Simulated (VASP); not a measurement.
# CdAu (Pm-3m) in VASP: notebook

CdAu is run at these levels: r2SCAN; tasks: relaxation of the atoms.

All numbers are computed with VASP 6.6.1; they aren't measurements. Logs are shortened: lines on timing, memory, paths and dates and some standing lists are left out, and cuts for length are marked.

### Step 1. The cell of the first run

It takes space group Pm-3m (No. 221, cubic). The conventional cell has a = 3.374 Å, b = 3.374 Å, c = 3.374 Å, α = 90.00°, β = 90.00°, γ = 90.00°. Within 3.8 Å of Cd (site symmetry m-3m) lie 8 Au at 2.92 Å and 6 Cd at 3.37 Å. Au (site symmetry m-3m) has 8 Cd at 2.92 Å and 6 Au at 3.37 Å within 3.8 Å.

### Step 2. Relaxation of the atoms, r2SCAN

Contents of POSCAR:

```
CdAu
1.0
    3.3741764100      0.0000000000      0.0000000000
    0.0000000000      3.3741764100      0.0000000000
    0.0000000000      0.0000000000      3.3741764100
Cd Au
1 1
Direct
    0.5000000000      0.5000000000      0.5000000000
    0.0000000000      0.0000000000      0.0000000000
```

Contents of INCAR.step1:

```
PREC     = Accurate       # precision mode
ENCUT    = 520            # plane-wave cutoff, eV
ISMEAR   = -1             # smearing method
SIGMA    = 0.1            # smearing width, eV
LREAL    = F              # projectors in reciprocal space
LASPH    = T              # aspherical terms in the spheres
NELM     = 60             # most SCF steps
GGA      = PE             # functional
ALGO     = Normal         # electronic algorithm
EDIFF    = 1E-4           # SCF threshold, eV
LWAVE    = T              # write WAVECAR
LCHARG   = F              # write CHGCAR
```

Contents of INCAR.step2:

```
PREC     = Accurate       # precision mode
ENCUT    = 520            # plane-wave cutoff, eV
EDIFF    = 1E-6           # SCF threshold, eV
ISMEAR   = -1             # smearing method
SIGMA    = 0.1            # smearing width, eV
LREAL    = F              # projectors in reciprocal space
LASPH    = T              # aspherical terms in the spheres
NELM     = 60             # most SCF steps
ALGO     = Normal         # electronic algorithm
ISIF     = 2              # what is computed and relaxed
LWAVE    = F              # write WAVECAR
LCHARG   = F              # write CHGCAR
METAGGA  = R2SCAN         # meta-GGA
LMIXTAU  = T            
IBRION   = 2              # ionic algorithm
NSW      = 50             # ionic steps
EDIFFG   = -0.01          # ionic threshold
ISTART   = 1
```

Contents of KPOINTS:

```
Automatic mesh
0
Gamma
  10 10 10
```

Potentials or basis: VASP PAW PBE potentials, release 64 (Cd, Au).

On the command line:

```console
$ cat potpaw_PBE.64/Cd/POTCAR potpaw_PBE.64/Au/POTCAR > POTCAR
$ cp INCAR.step1 INCAR
$ mpirun -np 1 vasp_std > vasp.out
$ cp INCAR.step2 INCAR
$ mpirun -np 1 vasp_std > vasp.out
```

OUTCAR:

```text
PREC = Accurate
   ENCUT = 520
   EDIFF = 1E-6
   ISMEAR = -1
   LREAL = F
   LASPH = T
   NELM = 60
   ISIF = 2
   METAGGA = R2SCAN
   IBRION = 2
   NSW = 50
   EDIFFG = -0.01
   ISTART = 1

 ion  position               nearest neighbor table
   1  0.500  0.500  0.500-   2 2.92   2 2.92   2 2.92   2 2.92   2 2.92   2 2.92   2 2.92   2 2.92

   2  0.000  0.000  0.000-   1 2.92   1 2.92   1 2.92   1 2.92   1 2.92   1 2.92   1 2.92   1 2.92

  LATTYP: Found a simple cubic cell.
 ALAT       =     3.3741764100

  Lattice vectors:

 A1 = (   3.3741764100,   0.0000000000,   0.0000000000)
 A2 = (   0.0000000000,   3.3741764100,   0.0000000000)
 A3 = (   0.0000000000,   0.0000000000,   3.3741764100)

Analysis of symmetry for initial positions (statically):
=====================================================================
 Subroutine PRICEL returns:
 Original cell was already a primitive cell.

 Routine SETGRP: Setting up the symmetry group for a
 simple cubic supercell.

 Subroutine GETGRP returns: Found 48 space group operations
 (whereof 48 operations were pure point group operations)
 out of a pool of 48 trial point group operations.

The static configuration has the point symmetry O_h .

Analysis of symmetry for dynamics (positions and initial velocities):
=====================================================================
 Subroutine PRICEL returns:
 Original cell was already a primitive cell.

 Routine SETGRP: Setting up the symmetry group for a
 simple cubic supercell.

 Subroutine GETGRP returns: Found 48 space group operations
 (whereof 48 operations were pure point group operations)
 out of a pool of 48 trial point group operations.

The dynamic configuration has the point symmetry O_h .

 Subroutine INISYM returns: Found 48 space group operations
 (whereof 48 operations are pure point group operations),
 and found     1 'primitive' translations

----------------------------------------------------------------------------------------

                                     Primitive cell

  volume of cell :      38.4152

  direct lattice vectors                    reciprocal lattice vectors
     3.374176410  0.000000000  0.000000000     0.296368618  0.000000000  0.000000000
     0.000000000  3.374176410  0.000000000     0.000000000  0.296368618  0.000000000
     0.000000000  0.000000000  3.374176410     0.000000000  0.000000000  0.296368618

  length of vectors
     3.374176410  3.374176410  3.374176410     0.296368618  0.296368618  0.296368618

  position of ions in fractional coordinates (direct lattice)
     0.500000000  0.500000000  0.500000000
     0.000000000  0.000000000  0.000000000

  ion indices of the primitive-cell ions
   primitive index   ion index
                 1           1
                 2           2

----------------------------------------------------------------------------------------

 KPOINTS: Automatic mesh

Automatic generation of k-mesh.
 Grid dimensions read from file:
 generate k-points for:   10   10   10

 Generating k-lattice:

  Cartesian coordinates                     Fractional coordinates (reciprocal lattice)
     0.029636862  0.000000000  0.000000000     0.100000000  0.000000000  0.000000000
     0.000000000  0.029636862  0.000000000     0.000000000  0.100000000  0.000000000
     0.000000000  0.000000000  0.029636862     0.000000000  0.000000000  0.100000000

  Length of vectors
     0.029636862  0.029636862  0.029636862

  Shift w.r.t. Gamma in fractional coordinates (k-lattice)
     0.000000000  0.000000000  0.000000000

 Subroutine IBZKPT returns following result:
 ===========================================

 Found     56 irreducible k-points:

 Following reciprocal coordinates:
            Coordinates               Weight
  0.000000  0.000000  0.000000      1.000000
  0.100000  0.000000  0.000000      6.000000
  0.200000  0.000000  0.000000      6.000000
  0.300000  0.000000  0.000000      6.000000
  0.400000  0.000000  0.000000      6.000000
  0.500000  0.000000  0.000000      3.000000
[... 16 lines left out ...]
  0.200000  0.100000  0.100000     24.000000
  0.300000  0.100000  0.100000     24.000000
 [... further k-points ...]
   k-points           NKPTS =     56   k-points in BZ     NKDIM =     56   number of bands    NBANDS=     15
   number of dos      NEDOS =    301   number of ions     NIONS =      2
   total plane-waves  NPLWV =  21952
   dimension x,y,z NGX =    28 NGY =   28 NGZ =   28
   dimension x,y,z NGXF=    56 NGYF=   56 NGZF=   56
   ions per type =               1   1
   NGX,Y,Z   is equivalent  to a cutoff of  13.80, 13.80, 13.80 a.u.
   NGXF,Y,Z  is equivalent  to a cutoff of  27.59, 27.59, 27.59 a.u.
 SYSTEM =  unknown system
   PREC   = accura    normal or accurate (medium, high low for compatibility)
   ISTART =      1    job   : 0-new  1-cont  2-samecut
   ICHARG =      0    charge: 1-file 2-atom 10-const
   ISPIN  =      1    spin polarized calculation?
   LNONCOLLINEAR =      F non collinear calculations
   LSORBIT =      F    spin-orbit coupling
   LASPH  =      T    aspherical Exc in radial PAW
   ENCUT  =  520.0 eV  38.22 Ry    6.18 a.u.   6.27  6.27  6.27*2*pi/ulx,y,z
   NELM   =     60;   NELMIN=  2; NELMDL=  0     # of ELM steps
   EDIFF  = 0.1E-05   stopping-criterion for ELM
   LREAL  =      F    real-space projection
   EDIFFG = -.1E-01   stopping-criterion for IOM
   NSW    =     50    number of steps for IOM
   IBRION =      2    ionic relax: 0-MD 1-quasi-New 2-CG
   NFREE  =      1    steps in history (QN), initial steepest desc. (CG)
   ISIF   =      2    stress and relaxation
   ISYM   =      2    0-nonsym 1-usesym 2-fastsym
   POTIM  = 0.5000    time-step for ionic-motion
   TEBEG  =    0.0;   TEEND  =   0.0 temperature during run
   PSTRESS=    0.0 pullay stress
   NELECT =      23.0000    total number of electrons
   NUPDOWN=      -1.0000    fix difference up-down
   EMIN   =  10.00;   EMAX   =-10.00  energy-range for DOS
   EFERMI =   0.00;   METHOD = LEGACY
   ISMEAR =    -1;   SIGMA  =   0.10  broadening in eV -4-tet -1-fermi 0-gaus
   EFERMI_NEDOS =   21; number of points for ismear=-14 and -15
   IALGO  =     38    algorithm
   IMIX   =      4    mixing-type and parameters
     AMIX     =   0.40;   BMIX     =  1.00
     AMIX_MAG =   1.60;   BMIX_MAG =  1.00
  volume/ion in A,a.u.               =      19.21       129.62
  Fermi-wavevector in a.u.,A,eV,Ry     =   1.379801  2.607445 25.903447  1.903850
  Thomas-Fermi vector in A             =   2.504737
   LORBIT       =      0    0 simple, 1 ext, 2 COOP (PROOUT), +10 PAW based schemes
   METAGGA = R2SCAN    functional components
   LHFCALC =     F    Hartree Fock is set to
   AEXX    =    0.0000 exact exchange contribution
   IVDW    =     0    specifies the selected vdW correction
   LEPSILON=     F    determine dielectric tensor
   LRPA    =     F    only Hartree local field effects (RPA)
 conjugate gradient relaxation of ions
 non-spin polarized calculation
  energy-cutoff  :      520.00
  volume of cell :       38.42
 maximum number of plane-waves:      1064
 NGX is ok and might be reduce to    28
   NGX = 13   NGY = 13   NGZ = 13

 number of electron      22.9999996 magnetization

 Free energy of the ion-electron system (eV)
  ---------------------------------------------------
  ext. energy  EPLUGINS =         0.00000000
  ---------------------------------------------------
  free energy    TOTEN  =       -71.09751308 eV

  energy without entropy =      -71.08105843  energy(sigma->0) =      -71.08928576

 E-fermi :   5.7635     XC(G=0): -12.6587

 val. band max:        5.7616269769   @ k =   0.3000   0.1000   0.1000
 cond. band min:       5.8386980708   @ k =   0.4000   0.3000   0.2000
 fundamental gap:      0.0770710939
 Fermi energy:         5.7634958607

 k-point     1 :       0.0000    0.0000    0.0000
  band No.  band energies     occupation
      1      -4.0153      2.00000
      2      -4.0153      2.00000
      3      -3.8582      2.00000
      4      -3.3498      2.00000
      5      -3.3498      2.00000
      6      -3.3498      2.00000
      7       0.6387      2.00000
      8       0.6387      2.00000
      9       1.9144      2.00000
     10       1.9144      2.00000
     11       1.9144      2.00000
     12      10.8159      0.00000
     13      10.8159      0.00000
     14      10.8159      0.00000
     15      13.9120      0.00000

 k-point     2 :       0.1000    0.0000    0.0000
  band No.  band energies     occupation
      1      -3.9938      2.00000
      2      -3.9656      2.00000
      3      -3.6929      2.00000
      4      -3.3603      2.00000
      5      -3.3603      2.00000
      6      -3.3378      2.00000
      7       0.6163      2.00000
      8       0.6842      2.00000
      9       1.8153      2.00000
     10       1.8153      2.00000
     11       1.8970      2.00000
     12       9.5023      0.00000
     13      11.1224      0.00000
     14      11.1224      0.00000
     15      14.7111      0.00000

 k-point     3 :       0.2000    0.0000    0.0000
  band No.  band energies     occupation
      1      -3.9363      2.00000
      2      -3.8397      2.00000
      3      -3.3876      2.00000
      4      -3.3876      2.00000
      5      -3.3061      2.00000
      6      -3.2028      2.00000
      7       0.5560      2.00000
      8       0.8057      2.00000
      9       1.5729      2.00000
     10       1.5729      2.00000
     11       1.8511      2.00000
     12       7.3557      0.00000
     13      11.9841      0.00000
     14      11.9841      0.00000
     15      15.3659      0.00000
[... 343 lines left out ...]
 k-point    23 :       0.2000    0.1000    0.1000
  band No.  band energies     occupation
      1      -3.8602      2.00000
      2      -3.7779      2.00000
      3      -3.5095      2.00000
      4      -3.4209      2.00000
      5      -3.3623      2.00000
      6      -2.7617      2.00000
      7       0.6489      2.00000
      8       0.8191      2.00000
      9       1.3927      2.00000
     10       1.5356      2.00000
     11       1.7884      2.00000
     12       7.8378      0.00000
     13      10.5427      0.00000
     14      11.1307      0.00000
     15      17.5062      0.00000

 k-point    24 :       0.3000    0.1000    0.1000
  band No.  band energies     occupation
      1      -3.7985      2.00000
      2      -3.6255      2.00000
      3      -3.5608      2.00000
      4      -3.4592      2.00000
      5      -3.3280      2.00000
      6      -2.0268      2.00000
      7       0.6040      2.00000
      8       0.8747      2.00000
      9       1.2536      2.00000
     10       1.3484      2.00000
     11       1.7608      2.00000
     12       5.7616      1.00934
     13      11.4610      0.00000
     14      12.2915      0.00000
     15      17.6806      0.00000

 [... further k-points ...]
[... 5 lines left out ...]
  --------------------------------------------------------------------------------------
  -------------------------------------------------------------------------------------
  Total       -0.3446281     -0.3446281     -0.3446281     -0.0000000      0.0000000      0.0000000
  in kB      -14.3733462    -14.3733462    -14.3733462     -0.0000000      0.0000000      0.0000000
  external PRESSURE =     -14.3733462 kB  Pullay stress =       0.0000000 kB

 VOLUME and BASIS-vectors are now :
 -----------------------------------------------------------------------------
  energy-cutoff  :      520.00
  volume of cell :       38.42
      direct lattice vectors                 reciprocal lattice vectors
     3.374176410  0.000000000  0.000000000     0.296368618  0.000000000  0.000000000
     0.000000000  3.374176410  0.000000000     0.000000000  0.296368618  0.000000000
     0.000000000  0.000000000  3.374176410     0.000000000  0.000000000  0.296368618

 POSITION                                       TOTAL-FORCE (eV/Angst)
 -----------------------------------------------------------------------------------
      1.68709      1.68709      1.68709         0.000000      0.000000      0.000000
      0.00000      0.00000      0.00000         0.000000      0.000000      0.000000
 -----------------------------------------------------------------------------------
    total drift:                                0.000000      0.000000      0.000000

  FREE ENERGIE OF THE ION-ELECTRON SYSTEM (eV)
  ---------------------------------------------------
  free  energy   TOTEN  =       -71.0975130839 eV

  energy  without entropy=      -71.0810584284  energy(sigma->0) =      -71.08928576

 reached required accuracy - stopping structural energy minimisation
```

Wall time 3 min (1 thread of Intel Xeon 8259CL, shared host); peak memory 0.19 GiB.

What came out:

```
Free energy             : -71.0975 eV
Pressure after relaxing : -1.4 GPa
Band gap on the k mesh  : zero (an odd number of electrons rules out a gap without spin polarisation)
```

Final structure:
```xyz
2
Lattice="3.3742 0.0000 0.0000 0.0000 3.3742 0.0000 0.0000 0.0000 3.3742" Properties=species:S:1:pos:R:3 pbc="T T T"
Cd    1.6871    1.6871    1.6871
Au    0.0000    0.0000    0.0000
```

Caveat: the relaxation stopped at its first step, so nothing moved; the PAW data sets were made with another functional, which shifts forces and pressure a little; spin-orbit coupling is left out, which moves the levels of the heavy elements.

### Step 3. Relaxation of the atoms, r2SCAN

This run uses another cell than the first one, of 19.58 Å³/atom.

Contents of POSCAR:

```
CdAu
1.0
    3.3960872600      0.0000000000      0.0000000000
    0.0000000000      3.3960872600      0.0000000000
    0.0000000000      0.0000000000      3.3960872600
Cd Au
1 1
Direct
    0.5000000000      0.5000000000      0.5000000000
    0.0000000000      0.0000000000      0.0000000000
```

Contents of INCAR.step1:

```
SYSTEM = CdAu
PREC = Accurate
ENCUT = 520
ISMEAR = -1
SIGMA = 0.1
LREAL = .False.
LASPH = .True.
NELM = 60
GGA = PE
ALGO = Normal
EDIFF = 1E-4
LWAVE = .True.
LCHARG = .False.
```

Contents of INCAR.step2:

```
SYSTEM = CdAu
PREC = Accurate
ENCUT = 520
EDIFF = 1E-6
ISMEAR = -1
SIGMA = 0.1
LREAL = .False.
LASPH = .True.
NELM = 60
ALGO = Normal
ISIF = 2
LWAVE = .False.
LCHARG = .False.
METAGGA = R2SCAN
LMIXTAU = .True.
IBRION = 2
NSW = 50
EDIFFG = -0.01
ISTART = 1
```

Contents of KPOINTS:

```
regular mesh
0
Gamma
  10 10 10
  0 0 0
```

Potentials or basis: VASP PAW PBE potentials, release 64 (Cd, Au).

On the command line:

```console
$ cat potpaw_PBE.64/Cd/POTCAR potpaw_PBE.64/Au/POTCAR > POTCAR
$ cp INCAR.step1 INCAR
$ mpirun -np 1 vasp_std > vasp.out
$ cp INCAR.step2 INCAR
$ mpirun -np 1 vasp_std > vasp.out
```

It took 2.6 min on 1 thread of Intel Xeon 8259CL, shared host; peak memory 0.19 GiB.

It converged, with:

```yaml
Free_energy: -71.0867 eV
Pressure_after_relaxing: -3.2 GPa
Band_gap_on_the_k_mesh: zero (an odd number of electrons rules out a gap without spin polarisation)
```

Final structure:
```cif
data_structure
_symmetry_space_group_name_H-M 'P 1'
_symmetry_Int_Tables_number 1
_cell_length_a 3.3961
_cell_length_b 3.3961
_cell_length_c 3.3961
_cell_angle_alpha 90.000
_cell_angle_beta 90.000
_cell_angle_gamma 90.000
_cell_volume 39.17
loop_
_atom_site_label
_atom_site_type_symbol
_atom_site_fract_x
_atom_site_fract_y
_atom_site_fract_z
_atom_site_occupancy
Cd1 Cd 0.50000 0.50000 0.50000 1
Au1 Au 0.00000 0.00000 0.00000 1
```

Levels at points of the mesh, in eV from the Fermi level:
```
           k point  band 9  band 10  band 11  band 12  band 13  band 14
(0.00, 0.00, 0.00)   -3.80    -3.80    -3.80     5.03     5.03     5.03
(0.50, 0.00, 0.00)   -4.65    -4.65    -3.98    -2.78    10.50    10.50
(0.50, 0.50, 0.00)   -4.00    -3.42    -1.37    -1.37     0.18     2.31
(0.50, 0.50, 0.50)   -3.38    -3.38     1.79     2.36     3.96     3.96
```

Caveat: the relaxation stopped at its first step, so nothing moved; the PAW data sets were made with another functional, which shifts forces and pressure a little; spin-orbit coupling is left out, which moves the levels of the heavy elements.

The gap in the log of VASP goes by the Fermi energy; the results here count the filled bands.